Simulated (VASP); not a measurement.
# YSe (Fm-3m) in VASP: a series of runs

One crystal, YSe, is run at these levels: PBEsol; tasks: single point, relaxation of cell and atoms.

All numbers are computed with VASP 6.6.1; they aren't measurements. Logs are shortened: lines on timing, memory, paths and dates and some standing lists are left out, and cuts for length are marked.

**1. The crystal as given**

Symmetry: Fm-3m, No. 225, cubic system. Conventional cell: a = 5.690 Å, b = 5.690 Å, c = 5.690 Å, α = 90.00°, β = 90.00°, γ = 90.00°. Y (site symmetry m-3m) has 6 Se at 2.85 Å as nearest neighbours. Se (site symmetry m-3m) is surrounded by 6 Y at 2.85 Å.

**2. Single point, PBEsol**

INCAR reads:

```
SYSTEM = YSe
PREC = Accurate
ENCUT = 520
EDIFF = 1E-6
ISMEAR = 0
SIGMA = 0.1
LREAL = .FALSE.
LASPH = .TRUE.
NELM = 100
ALGO = Fast
ISIF = 2
LWAVE = .FALSE.
LCHARG = .FALSE.
GGA = PS
NBANDS = 16
```

KPOINTS reads:

```
regular mesh
0
G
  14 14 14
  0 0 0
```

POSCAR reads:

```
YSe
1.0
    0.0000000000      2.8452128047      2.8452128047
    2.8452128047      0.0000000000      2.8452128047
    2.8452128047      2.8452128047      0.0000000000
Y Se
1 1
Direct
    0.5000000000      0.5000000000      0.5000000000
    0.0000000000      0.0000000000      0.0000000000
```

Potentials or basis: VASP PAW PBE potentials, release 64 (Y_sv, Se).

Command:

```console
$ cat potpaw_PBE.64/Y_sv/POTCAR potpaw_PBE.64/Se/POTCAR > POTCAR
$ mpirun -np 1 vasp_std > vasp.out
```

OUTCAR:

```text
SYSTEM = YSe
   PREC = Accurate
   ENCUT = 520
   EDIFF = 1E-6
   ISMEAR = 0
   LREAL = .FALSE.
   LASPH = .TRUE.
   NELM = 100
   ISIF = 2
   GGA = PS

 ion  position               nearest neighbor table
   1  0.500  0.500  0.500-   2 2.85   2 2.85   2 2.85   2 2.85   2 2.85   2 2.85
   2  0.000  0.000  0.000-   1 2.85   1 2.85   1 2.85   1 2.85   1 2.85   1 2.85

  LATTYP: Found a face centered cubic cell.
 ALAT       =     5.6904256094

  Lattice vectors:

 A1 = (   0.0000000000,   2.8452128047,   2.8452128047)
 A2 = (   2.8452128047,   0.0000000000,   2.8452128047)
 A3 = (   2.8452128047,   2.8452128047,   0.0000000000)

Analysis of symmetry for initial positions (statically):
=====================================================================
 Subroutine PRICEL returns:
 Original cell was already a primitive cell.

 Routine SETGRP: Setting up the symmetry group for a
 face centered cubic supercell.

 Subroutine GETGRP returns: Found 48 space group operations
 (whereof 48 operations were pure point group operations)
 out of a pool of 48 trial point group operations.

The static configuration has the point symmetry O_h .

Analysis of symmetry for dynamics (positions and initial velocities):
=====================================================================
 Subroutine PRICEL returns:
 Original cell was already a primitive cell.

 Routine SETGRP: Setting up the symmetry group for a
 face centered cubic supercell.

 Subroutine GETGRP returns: Found 48 space group operations
 (whereof 48 operations were pure point group operations)
 out of a pool of 48 trial point group operations.

The dynamic configuration has the point symmetry O_h .

 Subroutine INISYM returns: Found 48 space group operations
 (whereof 48 operations are pure point group operations),
 and found     1 'primitive' translations

----------------------------------------------------------------------------------------

                                     Primitive cell

  volume of cell :      46.0653

  direct lattice vectors                    reciprocal lattice vectors
     0.000000000  2.845212805  2.845212805    -0.175733780  0.175733780  0.175733780
     2.845212805  0.000000000  2.845212805     0.175733780 -0.175733780  0.175733780
     2.845212805  2.845212805  0.000000000     0.175733780  0.175733780 -0.175733780

  length of vectors
     4.023738536  4.023738536  4.023738536     0.304379835  0.304379835  0.304379835

  position of ions in fractional coordinates (direct lattice)
     0.500000000  0.500000000  0.500000000
     0.000000000  0.000000000  0.000000000

  ion indices of the primitive-cell ions
   primitive index   ion index
                 1           1
                 2           2

----------------------------------------------------------------------------------------

 KPOINTS: regular mesh

Automatic generation of k-mesh.
 Grid dimensions read from file:
 generate k-points for:   14   14   14

 Generating k-lattice:

  Cartesian coordinates                     Fractional coordinates (reciprocal lattice)
    -0.012552413  0.012552413  0.012552413     0.071428571  0.000000000  0.000000000
     0.012552413 -0.012552413  0.012552413     0.000000000  0.071428571  0.000000000
     0.012552413  0.012552413 -0.012552413     0.000000000  0.000000000  0.071428571

  Length of vectors
     0.021741417  0.021741417  0.021741417

  Shift w.r.t. Gamma in fractional coordinates (k-lattice)
     0.000000000  0.000000000  0.000000000

 Subroutine IBZKPT returns following result:
 ===========================================

 Found    104 irreducible k-points:

 Following reciprocal coordinates:
            Coordinates               Weight
  0.000000  0.000000  0.000000      1.000000
  0.071429  0.000000  0.000000      8.000000
  0.142857  0.000000  0.000000      8.000000
  0.214286  0.000000  0.000000      8.000000
  0.285714  0.000000  0.000000      8.000000
  0.357143  0.000000  0.000000      8.000000
[... 16 lines left out ...]
  0.214286  0.142857  0.000000     24.000000
  0.285714  0.142857  0.000000     24.000000
 [... further k-points ...]
   k-points           NKPTS =    104   k-points in BZ     NKDIM =    104   number of bands    NBANDS=     16
   number of dos      NEDOS =    301   number of ions     NIONS =      2
   total plane-waves  NPLWV =  27000
   dimension x,y,z NGX =    30 NGY =   30 NGZ =   30
   dimension x,y,z NGXF=    60 NGYF=   60 NGZF=   60
   ions per type =               1   1
   NGX,Y,Z   is equivalent  to a cutoff of  12.39, 12.39, 12.39 a.u.
   NGXF,Y,Z  is equivalent  to a cutoff of  24.79, 24.79, 24.79 a.u.
 SYSTEM =  YSe
   PREC   = accura    normal or accurate (medium, high low for compatibility)
   ISTART =      0    job   : 0-new  1-cont  2-samecut
   ICHARG =      2    charge: 1-file 2-atom 10-const
   ISPIN  =      1    spin polarized calculation?
   LNONCOLLINEAR =      F non collinear calculations
   LSORBIT =      F    spin-orbit coupling
   LASPH  =      T    aspherical Exc in radial PAW
   ENCUT  =  520.0 eV  38.22 Ry    6.18 a.u.   7.48  7.48  7.48*2*pi/ulx,y,z
   NELM   =    100;   NELMIN=  2; NELMDL= -5     # of ELM steps
   EDIFF  = 0.1E-05   stopping-criterion for ELM
   LREAL  =      F    real-space projection
   EDIFFG = 0.1E-04   stopping-criterion for IOM
   NSW    =      0    number of steps for IOM
   IBRION =     -1    ionic relax: 0-MD 1-quasi-New 2-CG
   NFREE  =      0    steps in history (QN), initial steepest desc. (CG)
   ISIF   =      2    stress and relaxation
   ISYM   =      2    0-nonsym 1-usesym 2-fastsym
   POTIM  = 0.5000    time-step for ionic-motion
   TEBEG  =    0.0;   TEEND  =   0.0 temperature during run
   PSTRESS=    0.0 pullay stress
   NELECT =      17.0000    total number of electrons
   NUPDOWN=      -1.0000    fix difference up-down
   EMIN   =  10.00;   EMAX   =-10.00  energy-range for DOS
   EFERMI =   0.00;   METHOD = LEGACY
   ISMEAR =     0;   SIGMA  =   0.10  broadening in eV -4-tet -1-fermi 0-gaus
   EFERMI_NEDOS =   21; number of points for ismear=-14 and -15
   IALGO  =     68    algorithm
   IMIX   =      4    mixing-type and parameters
     AMIX     =   0.40;   BMIX     =  1.00
     AMIX_MAG =   1.60;   BMIX_MAG =  1.00
  volume/ion in A,a.u.               =      23.03       155.43
  Fermi-wavevector in a.u.,A,eV,Ry     =   1.174266  2.219040 18.761073  1.378900
  Thomas-Fermi vector in A             =   2.310666
   LORBIT       =      0    0 simple, 1 ext, 2 COOP (PROOUT), +10 PAW based schemes
   GGA     = PS    functional components
   LHFCALC =     F    Hartree Fock is set to
   AEXX    =    0.0000 exact exchange contribution
   IVDW    =     0    specifies the selected vdW correction
   LEPSILON=     F    determine dielectric tensor
   LRPA    =     F    only Hartree local field effects (RPA)
 non-spin polarized calculation
 RMM-DIIS sequential band-by-band and
 Gauss-broadening in eV      SIGMA  =   0.10
  energy-cutoff  :      520.00
  volume of cell :       46.07
 maximum number of plane-waves:      1267
 NGX is ok and might be reduce to    30
   NGX = 15   NGY = 15   NGZ = 15

 number of electron      17.0000002 magnetization

 Free energy of the ion-electron system (eV)
  ---------------------------------------------------
  ext. energy  EPLUGINS =         0.00000000
  ---------------------------------------------------
  free energy    TOTEN  =       -14.38704921 eV

  energy without entropy =      -14.38064511  energy(sigma->0) =      -14.38384716

 E-fermi :   6.0422     XC(G=0): -10.4596

 val. band max:        6.0266150985   @ k =   0.2857   0.0714   0.0000
 cond. band min:       6.0422385681   @ k =   0.3571   0.1429   0.0714
 fundamental gap:      0.0156234696
 Fermi energy:         6.0421618690

 k-point     1 :       0.0000    0.0000    0.0000
  band No.  band energies     occupation
      1     -37.4210      2.00000
      2     -17.4140      2.00000
      3     -17.4140      2.00000
      4     -17.4140      2.00000
      5      -9.1779      2.00000
      6       3.0758      2.00000
[... 8 lines left out ...]
     15      12.1986      0.00000
     16      18.3231      0.00000

 k-point     2 :       0.0714    0.0000    0.0000
  band No.  band energies     occupation
      1     -37.4201      2.00000
      2     -17.4310      2.00000
      3     -17.4150      2.00000
      4     -17.4150      2.00000
      5      -9.1268      2.00000
      6       2.7023      2.00000
[... 8 lines left out ...]
     15      12.4192      0.00000
     16      17.6488      0.00000

 k-point     3 :       0.1429    0.0000    0.0000
  band No.  band energies     occupation
      1     -37.4175      2.00000
      2     -17.4778      2.00000
      3     -17.4177      2.00000
      4     -17.4177      2.00000
      5      -8.9814      2.00000
      6       1.9093      2.00000
[... 8 lines left out ...]
     15      12.9937      0.00000
     16      16.3165      0.00000

 k-point     4 :       0.2143    0.0000    0.0000
  band No.  band energies     occupation
      1     -37.4138      2.00000
      2     -17.5440      2.00000
      3     -17.4217      2.00000
      4     -17.4217      2.00000
      5      -8.7646      2.00000
      6       1.0490      2.00000
[... 8 lines left out ...]
     15      13.4883      0.00000
     16      15.6603      0.00000

 k-point     5 :       0.2857    0.0000    0.0000
  band No.  band energies     occupation
      1     -37.4097      2.00000
      2     -17.6153      2.00000
      3     -17.4260      2.00000
      4     -17.4260      2.00000
      5      -8.5125      2.00000
      6       0.2692      2.00000
[... 8 lines left out ...]
     15      13.3944      0.00000
     16      14.5413      0.00000

 k-point     6 :       0.3571    0.0000    0.0000
  band No.  band energies     occupation
      1     -37.4060      2.00000
      2     -17.6779      2.00000
      3     -17.4299      2.00000
      4     -17.4299      2.00000
      5      -8.2720      2.00000
      6      -0.3523      2.00000
[... 8 lines left out ...]
     15      13.4009      0.00000
     16      13.4012      0.00000

 k-point     7 :       0.4286    0.0000    0.0000
  band No.  band energies     occupation
      1     -37.4034      2.00000
      2     -17.7204      2.00000
      3     -17.4326      2.00000
      4     -17.4326      2.00000
      5      -8.0961      2.00000
      6      -0.7564      2.00000
[... 8 lines left out ...]
     15      12.5058      0.00000
     16      12.5058      0.00000

 k-point     8 :       0.5000    0.0000    0.0000
  band No.  band energies     occupation
      1     -37.4025      2.00000
      2     -17.7353      2.00000
      3     -17.4336      2.00000
      4     -17.4336      2.00000
      5      -8.0310      2.00000
      6      -0.8972      2.00000
[... 8 lines left out ...]
     15      12.1015      0.00000
     16      12.1015      0.00000

 k-point     9 :       0.0714    0.0714    0.0000
  band No.  band energies     occupation
      1     -37.4198      2.00000
      2     -17.4302      2.00000
      3     -17.4185      2.00000
      4     -17.4185      2.00000
      5      -9.1114      2.00000
      6       2.4583      2.00000
[... 8 lines left out ...]
     15      12.4911      0.00000
     16      17.4739      0.00000
[... 172 lines left out ...]
 k-point    19 :      -0.2143    0.0714    0.0000
  band No.  band energies     occupation
      1     -37.4118      2.00000
      2     -17.5690      2.00000
      3     -17.4376      2.00000
      4     -17.4184      2.00000
      5      -8.6598      2.00000
      6       0.6951      2.00000
[... 8 lines left out ...]
     15      13.5672      0.00000
     16      14.6008      0.00000

 k-point    20 :      -0.1429    0.0714    0.0000
  band No.  band energies     occupation
      1     -37.4157      2.00000
      2     -17.5038      2.00000
      3     -17.4310      2.00000
      4     -17.4150      2.00000
      5      -8.8812      2.00000
      6       1.4458      2.00000
[... 8 lines left out ...]
     15      13.3547      0.00000
     16      15.3914      0.00000

 k-point    21 :      -0.0714    0.0714    0.0000
  band No.  band energies     occupation
      1     -37.4187      2.00000
      2     -17.4541      2.00000
      3     -17.4230      2.00000
      4     -17.4138      2.00000
      5      -9.0459      2.00000
      6       2.1815      2.00000
[... 8 lines left out ...]
     15      12.7600      0.00000
     16      16.6181      0.00000

 k-point    22 :       0.1429    0.1429    0.0000
  band No.  band energies     occupation
      1     -37.4164      2.00000
      2     -17.4723      2.00000
      3     -17.4309      2.00000
      4     -17.4309      2.00000
      5      -8.9399      2.00000
      6       1.4374      2.00000
[... 8 lines left out ...]
     15      13.2709      0.00000
     16      16.2540      0.00000

 k-point    23 :       0.2143    0.1429    0.0000
  band No.  band energies     occupation
      1     -37.4136      2.00000
      2     -17.5130      2.00000
      3     -17.4386      2.00000
      4     -17.4351      2.00000
      5      -8.8061      2.00000
      6       0.9499      2.00000
[... 8 lines left out ...]
     15      13.8046      0.00000
     16      15.0809      0.00000

 k-point    24 :       0.2857    0.1429    0.0000
  band No.  band energies     occupation
      1     -37.4100      2.00000
      2     -17.5700      2.00000
      3     -17.4451      2.00000
      4     -17.4390      2.00000
      5      -8.6234      2.00000
      6       0.4742      2.00000
[... 8 lines left out ...]
     15      13.6180      0.00000
     16      14.6686      0.00000

 [... further k-points ...]

------------------------ aborting loop because EDIFF is reached ----------------------------------------

  FORCE on cell =-STRESS in cart. coord.  units (eV):
  Direction    XX          YY          ZZ          XY          YZ          ZX
  --------------------------------------------------------------------------------------
  -------------------------------------------------------------------------------------
  Total        0.0204705      0.0204705      0.0204705     -0.0000000      0.0000000      0.0000000
  in kB        0.7119741      0.7119741      0.7119741     -0.0000000      0.0000000      0.0000000
  external PRESSURE =       0.7119741 kB  Pullay stress =       0.0000000 kB

 VOLUME and BASIS-vectors are now :
 -----------------------------------------------------------------------------
  energy-cutoff  :      520.00
  volume of cell :       46.07
      direct lattice vectors                 reciprocal lattice vectors
     0.000000000  2.845212805  2.845212805    -0.175733780  0.175733780  0.175733780
     2.845212805  0.000000000  2.845212805     0.175733780 -0.175733780  0.175733780
     2.845212805  2.845212805  0.000000000     0.175733780  0.175733780 -0.175733780

 POSITION                                       TOTAL-FORCE (eV/Angst)
 -----------------------------------------------------------------------------------
      2.84521      2.84521      2.84521        -0.000000     -0.000000      0.000000
      0.00000      0.00000      0.00000         0.000000      0.000000     -0.000000
 -----------------------------------------------------------------------------------
    total drift:                                0.000000     -0.000000      0.000000

  FREE ENERGIE OF THE ION-ELECTRON SYSTEM (eV)
  ---------------------------------------------------
  free  energy   TOTEN  =       -14.3870492100 eV

  energy  without entropy=      -14.3806451055  energy(sigma->0) =      -14.38384716
```

Run time: 61 s. Hardware: 1 thread of AMD EPYC 9R45 (Zen 5), shared host; peak memory 0.22 GiB.

What came out:

```
Free energy            : -14.3870 eV
Pressure               : 0.1 GPa
Band gap on the k mesh : none (metal or under the smearing width)
```

Levels at points of the mesh, in eV from the Fermi level:
| k point | band 7 | band 8 | band 9 | band 10 | band 11 | band 12 |
| --- | --- | --- | --- | --- | --- | --- |
| (0.00, 0.00, 0.00) | -2.97 | -2.97 | -0.23 | -0.23 | -0.23 | 0.58 |
| (0.50, 0.00, 0.00) | -4.91 | -4.91 | 1.74 | 2.37 | 2.37 | 2.46 |
| (0.50, 0.50, 0.00) | -3.85 | -3.85 | -2.22 | 1.72 | 2.57 | 3.29 |

Caveat: the PAW data sets were made with another functional, which shifts forces and pressure a little.

(Continued in part 2 of 2.)
